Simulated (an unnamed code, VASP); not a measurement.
**Fe2B in two plane-wave programs**

Aim: how closely do two programs agree when they are given the same cell, functional and k mesh? The cell is taken from a series of runs on this material, whose earlier steps may have relaxed or scaled it; both programs get it as it stands.

Method: plane waves, with VASP 6.6.1 beside it; single point at LDA, in the unnamed code.

## 1. Starting point

Symmetry: I4/mcm, No. 140, tetragonal system. The conventional cell has a = 5.099 Å, b = 5.099 Å, c = 4.240 Å, α = 90.00°, β = 90.00°, γ = 90.00°. Nearest to Fe lie 4 B at 2.18 Å and 3 Fe at 2.41 to 2.43 Å. Nearest to B lie 2 B at 2.12 Å and 8 Fe at 2.18 Å. Farther neighbours are not listed.

As a file:

```cif
data_structure
_symmetry_space_group_name_H-M 'P 1'
_symmetry_Int_Tables_number 1
_cell_length_a 4.1826
_cell_length_b 4.1826
_cell_length_c 4.1826
_cell_angle_alpha 104.887
_cell_angle_beta 104.887
_cell_angle_gamma 119.090
_cell_volume 55.12
loop_
_atom_site_label
_atom_site_type_symbol
_atom_site_fract_x
_atom_site_fract_y
_atom_site_fract_z
_atom_site_occupancy
Fe1 Fe 0.66700 0.83300 0.50000 1
Fe2 Fe 0.83300 0.33300 0.16600 1
Fe3 Fe 0.33300 0.16700 0.50000 1
Fe4 Fe 0.16700 0.66700 0.83400 1
B5 B 0.25000 0.25000 0.00000 1
B6 B 0.75000 0.75000 0.00000 1
```

## 2. The unnamed code: single point, LDA

The unnamed code runs on its default PAW (the set named soft_2) files.

With cell and atoms fixed, the geometry can't cause a difference; cores, projectors, grids and the points listed under the comparison can.

File input.yaml:

```yaml
crystal:
  lattice:
    - [-2.5495, 2.5495, 2.12]
    - [2.5495, -2.5495, 2.12]
    - [2.5495, 2.5495, -2.12]
  atoms:
    - { symbol: Fe, position: [0.667, 0.833, 0.5], spin: 3.0 }
    - { symbol: Fe, position: [0.833, 0.333, 0.166], spin: 3.0 }
    - { symbol: Fe, position: [0.333, 0.167, 0.5], spin: 3.0 }
    - { symbol: Fe, position: [0.167, 0.667, 0.834], spin: 3.0 }
    - { symbol: B, position: [0.25, 0.25, 0.0] }
    - { symbol: B, position: [0.75, 0.75, 0.0] }
hamiltonian:
  xc: lda
  pseudopotentials: { kind: paw }
magnetization:
  spin_polarized: true
kpoints:
  mp_grid: { grid: [10, 10, 10] }
scf:
  occupations: { method: methfessel_paxton, width: 0.15 }
  n_extra_bands: 13
output:
  forces: true
  stress: true
  eigenvalues: true
  write_density: true
  write_potential: true
  elf: true
  volumetric_format: npy
```

Run with:

```sh
$ dft run input.yaml --threads 4 --pin off --max-ram 9216MiB --backend cpu --events-out ev --progress --plain --runs-dir out
```

Numbers of over 12 decimals in the logs are rounded to 6 here.

What it wrote:

```text
Warning: the band count 48 (scf.n_extra_bands) hosts the net moment |M| = 12.0000 μB (N_el = 70) but caps the reachable moment at 2·n_bands − N_el = 26.0000 μB, below the 50 bands that the automatic rule leaves for it — a moment growing past the seed, or the majority channel's smearing tail, pins there with fewer empty majority states than that count leaves; raise or omit scf.n_extra_bands unless the cap is intended
scf.n_extra_bands = 13 over 35 filled bands (N_el = 70.0): the run solves 48 bands
Engine: dft, aarch64-unknown-linux-gnu
Pseudopotentials: kind: paw
Pseudopotential: Fe, paw, valence charge 16, recommended cutoff 420 eV (normal), Fe.paw
Pseudopotential: B, paw, valence charge 3, recommended cutoff 420 eV (normal), B.paw
Functional definition: SPW92
  exchange = slater_x
  correlation = pw_c
Crystal: 6 atoms, lattice volume = 55.120 Å³
Basis set: ecut = 420 eV, 1039 PW (Γ)
Bands: 48, of which v1, the nominal top of the filled ones, is band 35 counted from 1 (34 counted from 0)
Symmetry: 16 space group operations
Space group: I4/mcm (ITA 140), of the structure as read, at distance tolerance 3.8e-5 Å
Magnetic group: BNS 140.541 (UNI 1201), of the structure as read, at distance tolerance 3.8e-5 Å
k-points: 102 of 1000
Non-local potential: Fe, projectors of the file, l = 0: 3, l = 1: 2, l = 2: 3, l = 3: 1
Non-local potential: B, projectors of the file, l = 0: 2, l = 1: 2, l = 2: 1
PAW form: soft (Blöchl's): semilocal exchange-correlation on the pseudo side does not see the compensation charge
PAW frozen core: Fe, regenerated for the run's functional, and the local potential with it (the file was generated under x = pbe(κ = 0.804, μ = 0.219515), c = pbe(β = 0.066725))
PAW frozen core: B, regenerated for the run's functional, and the local potential with it (the file was generated under x = pbe(κ = 0.804, μ = 0.219515), c = pbe(β = 0.066725))
PAW one-centre angular grid: Fe, 590 points (default); XC on 64 Gauss nodes
PAW one-centre angular grid: B, 110 points (default); XC on 64 Gauss nodes
Initial density: superposition of atomic densities (chi_scale 0.1, normalization cell)
Starting moments: Σ|m| = 12 μB on 4 of 6 sites
Initial wavefunctions: pseudopotential atomic-orbital guess
Functional: x = slater, c = lda
SCF iter   1: F=—  HF=-17984.770349 eV  |F-HF|=—  |Δ(HF+E_count)|=         —  Δρ=2.14e-1 (↑2.14e-1 ↓6.50e-2)  dr2=1.50e1  dr2_m=8.40e0  M=5.950 μB ∫|m|=6.344 μB  β_m=0.30  ethr=3.10e-3  ⟨swp⟩=5.3  Hψ=30721  notcnv=0
Mixer restart at iter 1: flushing history
preconditioner: auto → Kerker (q_TF=auto, 2.839 Å⁻¹)  [metal: Δε(μ)=0.009 eV  Ē_g=7.792 eV  σ=0.150 eV  W_gap=0.03  n_scr=16 (ndim 8)  ℏωp=30.8 eV  f_vac=0.000  D(μ)=6.45/eV (n_scr^D=78)]
spin=Collinear: Kerker preconditioning applied to the charge; magnetization (m = ρ↑ − ρ↓) channel mixes plain (no charge-response kernel on spin).
SCF iter   2: F=—  HF=-17978.768743 eV  |F-HF|=—  |Δ(HF+E_count)|=    6.00e0  Δρ=6.13e-2 (↑6.13e-2 ↓3.03e-2)  dr2=1.45e0  dr2_m=8.61e-1  M=7.559 μB ∫|m|=8.059 μB  β_m=0.36  ethr=3.10e-3  ⟨swp⟩=3.6  Hψ=20859  notcnv=0  defer=693
SCF iter   3: F=—  HF=-17979.558371 eV  |F-HF|=—  |Δ(HF+E_count)|=   7.90e-1  Δρ=2.41e-2 (↑2.10e-2 ↓2.41e-2)  dr2=5.81e-2  dr2_m=2.32e-1  M=7.558 μB ∫|m|=8.128 μB  β_m=0.58  ethr=2.07e-3  ⟨swp⟩=2.0  Hψ=12883  notcnv=0  defer=707
SCF iter   4: F=—  HF=-17981.165707 eV  |F-HF|=—  |Δ(HF+E_count)|=         —  Δρ=1.84e-2 (↑1.20e-2 ↓1.84e-2)  dr2=7.76e-2  dr2_m=1.09e-1  M=7.107 μB ∫|m|=7.748 μB  β_m=0.58  ethr=8.30e-5  ⟨swp⟩=2.7  Hψ=19283  notcnv=0  defer=717
Mixer restart at iter 4: flushing history
SCF iter   5: F=—  HF=-17981.356579 eV  |F-HF|=—  |Δ(HF+E_count)|=   1.91e-1  Δρ=1.33e-2 (↑5.85e-3 ↓1.33e-2)  dr2=7.50e-2  dr2_m=3.92e-2  M=7.010 μB ∫|m|=7.662 μB  β_m=0.78  ethr=8.30e-5  ⟨swp⟩=1.3  Hψ=10996  notcnv=0  defer=715
SCF iter   6: F=—  HF=-17981.409017 eV  |F-HF|=—  |Δ(HF+E_count)|=   5.24e-2  Δρ=1.23e-2 (↑1.23e-2 ↓2.99e-3)  dr2=6.19e-2  dr2_m=1.32e-2  M=6.715 μB ∫|m|=7.357 μB  β_m=0.59  ethr=8.30e-5  ⟨swp⟩=2.1  Hψ=18205  notcnv=0  defer=737
SCF iter   7: F=—  HF=-17981.390082 eV  |F-HF|=—  |Δ(HF+E_count)|=   1.89e-2  Δρ=2.52e-3 (↑2.52e-3 ↓1.89e-3)  dr2=4.61e-3  dr2_m=2.01e-4  M=6.765 μB ∫|m|=7.413 μB  β_m=0.79  ethr=8.30e-5  ⟨swp⟩=2.3  Hψ=16619  notcnv=0  defer=714
SCF iter   8: F=—  HF=-17981.409555 eV  |F-HF|=—  |Δ(HF+E_count)|=   1.95e-2  Δρ=1.42e-3 (↑1.42e-3 ↓6.04e-4)  dr2=1.51e-3  dr2_m=9.32e-5  M=6.822 μB ∫|m|=7.465 μB  β_m=0.89  ethr=6.58e-6  ⟨swp⟩=2.4  Hψ=16165  notcnv=0  defer=713
SCF iter   9: F=—  HF=-17981.409422 eV  |F-HF|=—  |Δ(HF+E_count)|=   1.33e-4  Δρ=1.06e-4 (↑9.60e-5 ↓1.06e-4)  dr2=5.58e-6  dr2_m=4.20e-6  M=6.832 μB ∫|m|=7.477 μB  β_m=0.94  ethr=2.16e-6  ⟨swp⟩=2.1  Hψ=12737  notcnv=0  defer=712
SCF iter  10: F=—  HF=-17981.409420 eV  |F-HF|=—  |Δ(HF+E_count)|=   2.03e-6  Δρ=5.73e-5 (↑5.22e-5 ↓5.73e-5)  dr2=6.24e-6  dr2_m=3.53e-8  M=6.831 μB ∫|m|=7.476 μB  β_m=0.97  ethr=7.98e-9  ⟨swp⟩=2.0  Hψ=15718  notcnv=0  defer=713
SCF iter  11: F=—  HF=-17981.380306 eV  |F-HF|=—  |Δ(HF+E_count)|=         —  Δρ=8.95e-4 (↑8.95e-4 ↓6.98e-4)  dr2=6.25e-5  dr2_m=2.87e-4  M=6.856 μB ∫|m|=7.503 μB  β_m=0.97  ethr=7.98e-9  ⟨swp⟩=2.0  Hψ=13410  notcnv=0  defer=712
Mixer restart at iter 11: flushing history
iteration 11: the input's own smearing fills from here on; a Gaussian of 0.15 eV has filled iterations ahead of it
SCF iter  12: F=—  HF=-17981.380352 eV  |F-HF|=—  |Δ(HF+E_count)|=   4.63e-5  S|Δr|=    0.00e0  Δρ=5.23e-4 (↑2.71e-4 ↓5.23e-4)  dr2=2.74e-5  dr2_m=7.70e-5  M=6.867 μB ∫|m|=7.516 μB  β_m=0.99  ethr=7.98e-9  ⟨swp⟩=2.5  Hψ=17107  notcnv=0  defer=712
SCF iter  13: F=—  HF=-17981.380417 eV  |F-HF|=—  |Δ(HF+E_count)|=   6.50e-5  S|Δr|=    0.00e0  Δρ=6.66e-4 (↑6.66e-4 ↓1.30e-4)  dr2=2.08e-4  dr2_m=4.43e-5  M=6.877 μB ∫|m|=7.528 μB  β_m=0.90  ethr=7.98e-9  ⟨swp⟩=3.0  Hψ=19165  notcnv=0  defer=712
SCF iter  14: F=—  HF=-17981.380385 eV  |F-HF|=—  |Δ(HF+E_count)|=   3.25e-5  S|Δr|=    0.00e0  Δρ=1.89e-4 (↑8.34e-5 ↓1.89e-4)  dr2=2.63e-5  dr2_m=1.66e-6  M=6.883 μB ∫|m|=7.535 μB  β_m=0.79  ethr=7.98e-9  ⟨swp⟩=3.0  Hψ=19121  notcnv=0  defer=712
SCF iter  15: F=—  HF=-17981.380379 eV  |F-HF|=—  |Δ(HF+E_count)|=   5.72e-6  S|Δr|=    0.00e0  Δρ=2.58e-5 (↑1.23e-5 ↓2.58e-5)  dr2=3.86e-7  dr2_m=1.07e-7  M=6.885 μB ∫|m|=7.538 μB  β_m=0.89  ethr=7.98e-9  ⟨swp⟩=2.0  Hψ=15474  notcnv=0  defer=712
SCF iter  16: F=-17981.380379 eV  HF=-17981.380379 eV  |F-HF|=2.22e-8  |Δ(HF+E_count)|=   2.78e-8  S|Δr|=    0.00e0  Δρ=7.23e-6 (↑7.23e-6 ↓3.97e-6)  dr2=2.50e-8  dr2_m=6.32e-9  M=6.886 μB ∫|m|=7.538 μB  ethr=1.43e-10  ⟨swp⟩=11.5  Hψ=66173  notcnv=0
SCF 1 converged in 16 iterations: F = -17981.380379 eV  dr2 = 2.50e-8
  greatest PAW one-centre occupation: 1.002 electrons in one spin orbital (limit 2), on the Fe atom at site 2 (counted from 0), in its partial waves of l = 1
this state was not tested for a lower state beside it, because cold or Methfessel-Paxton smearing, or corrected tetrahedra, fill the levels in a way that the test cannot read (fill_not_monotonic; see scf.lower_state_search)
SCF converged after 16 iterations
Magnetization: 6.8857 μB (38.4429 up, 31.5571 down)
Absolute magnetization: 7.5385 μB (∫|ρ↑−ρ↓|, with the PAW one-centre terms)
Spin contamination: 0.0995 ħ² per cell (⟨S²⟩ above its minimum at these occupations)
Per-site moments (μB) at R_I (Å): [(1.742986, 0.897299), (1.742986, 0.897299), (1.742986, 0.897299), (1.742986, 0.897299), (-0.098041, 0.874500), (-0.098041, 0.874500)]
Free energy (F): -17981.380379 eV
Harris-Foulkes:  -17981.380379 eV  (|F-HF|=2.22e-8)
Internal energy: -17981.381116 eV  (E = F + TS)
E sigma→0 (E₀):  -17981.380563 eV
Entropy (-TS):   0.000737 eV (0.123 meV/atom)
Fermi energy:    17.930556 eV
--- Per-component energies (eV) ---
  E_band       = -823.970728
  E_kinetic    = 1505.644672
  E_local      = -8807.926296  (includes V_loc(G=0)·N_el)
  E_nonlocal   = 903.438815
  E_hartree    = 3725.667898
  E_xc         = -536.211816
  E_vxc        = -687.432288  (∫ρ·V_xc dr)
  E_paw        = -5360.691636  (= ΣΔE_a)
  E_vpaw       = -1189.016913  (= ΣTr[D̂ρ^β])
  E_aug_tail   = 0.003687  (compensation charges beyond the density's cutoff)
  E_ewald      = -9413.004252
  E_core_change = 1.697811  (= ΣΔE_core)
  E_smearing   = 0.000737  (= −TS)
  E_closure    = 0.000000  (closes the sum)
  Σ components = -17981.380379   (vs F -17981.380379, Δ=0.00e0)
--- Forces (eV/Å), atoms counted from 1 ---
  atom   1  Fe     0.00627896    -0.00627896     0.00000000
  atom   2  Fe     0.00627896     0.00627896     0.00000000
  atom   3  Fe    -0.00627896     0.00627896     0.00000000
  atom   4  Fe    -0.00627896    -0.00627896     0.00000000
  atom   5  B      0.00000000    -0.00000000     0.00000000
  atom   6  B      0.00000000     0.00000000     0.00000000
  max |Σ_I F_I| component: 4.16e-17 eV/Å
--- Stress (GPa, compression-positive) ---
      -24.756871       0.000000       0.000000
        0.000000     -24.756871       0.000000
        0.000000      -0.000000     -21.939812
  P = ⅓ Tr σ = -23.8179 GPa (-238.179 kbar)
--- Band table (eV; the first three rows and the last of 204) ---
  k-point 0 ↑: bands = [... 31 lower, 16.2750, 16.2750, 16.5304, 17.0778, 17.0778, 17.5166, 18.4978, 19.5175, ... 9 higher]
  k-point 1 ↑: bands = [... 31 lower, 16.1461, 16.2328, 16.6436, 17.0714, 17.1358, 17.5227, 18.4340, 19.1118, ... 9 higher]
  k-point 2 ↑: bands = [... 31 lower, 16.0850, 16.1164, 16.7916, 17.0513, 17.2562, 17.5370, 18.3524, 18.4224, ... 9 higher]
  k-point 101 ↓: bands = [... 31 lower, 17.7275, 18.0249, 18.0249, 18.6029, 19.1440, 19.1440, 19.2469, 19.5301, ... 9 higher]
```

The job ended after 20 s (4 threads of Arm Neoverse V1, shared host; peak memory 0.75 GiB).

The column dr2 measures how far the density is from self-consistency, as an energy; F and HF (Harris–Foulkes) agree once it is small.

The run ends at a pressure of -23.82 GPa, with forces up to 0.0089 eV/Å.

[end of part 1 of 2]

[Lines on the potential files, build, host, timing and source positions are cut from VASP's logs without a mark.]

[Logs are printed without paths, hosts, clocks, repeated set-up lines and the standing remarks that a program may print on its own settings, such as how far it seeks lower states.]

[Hosts, paths, dates, database ids (printed as entryN), source tags and the programs' standing remarks are cut or masked in the printed files.]
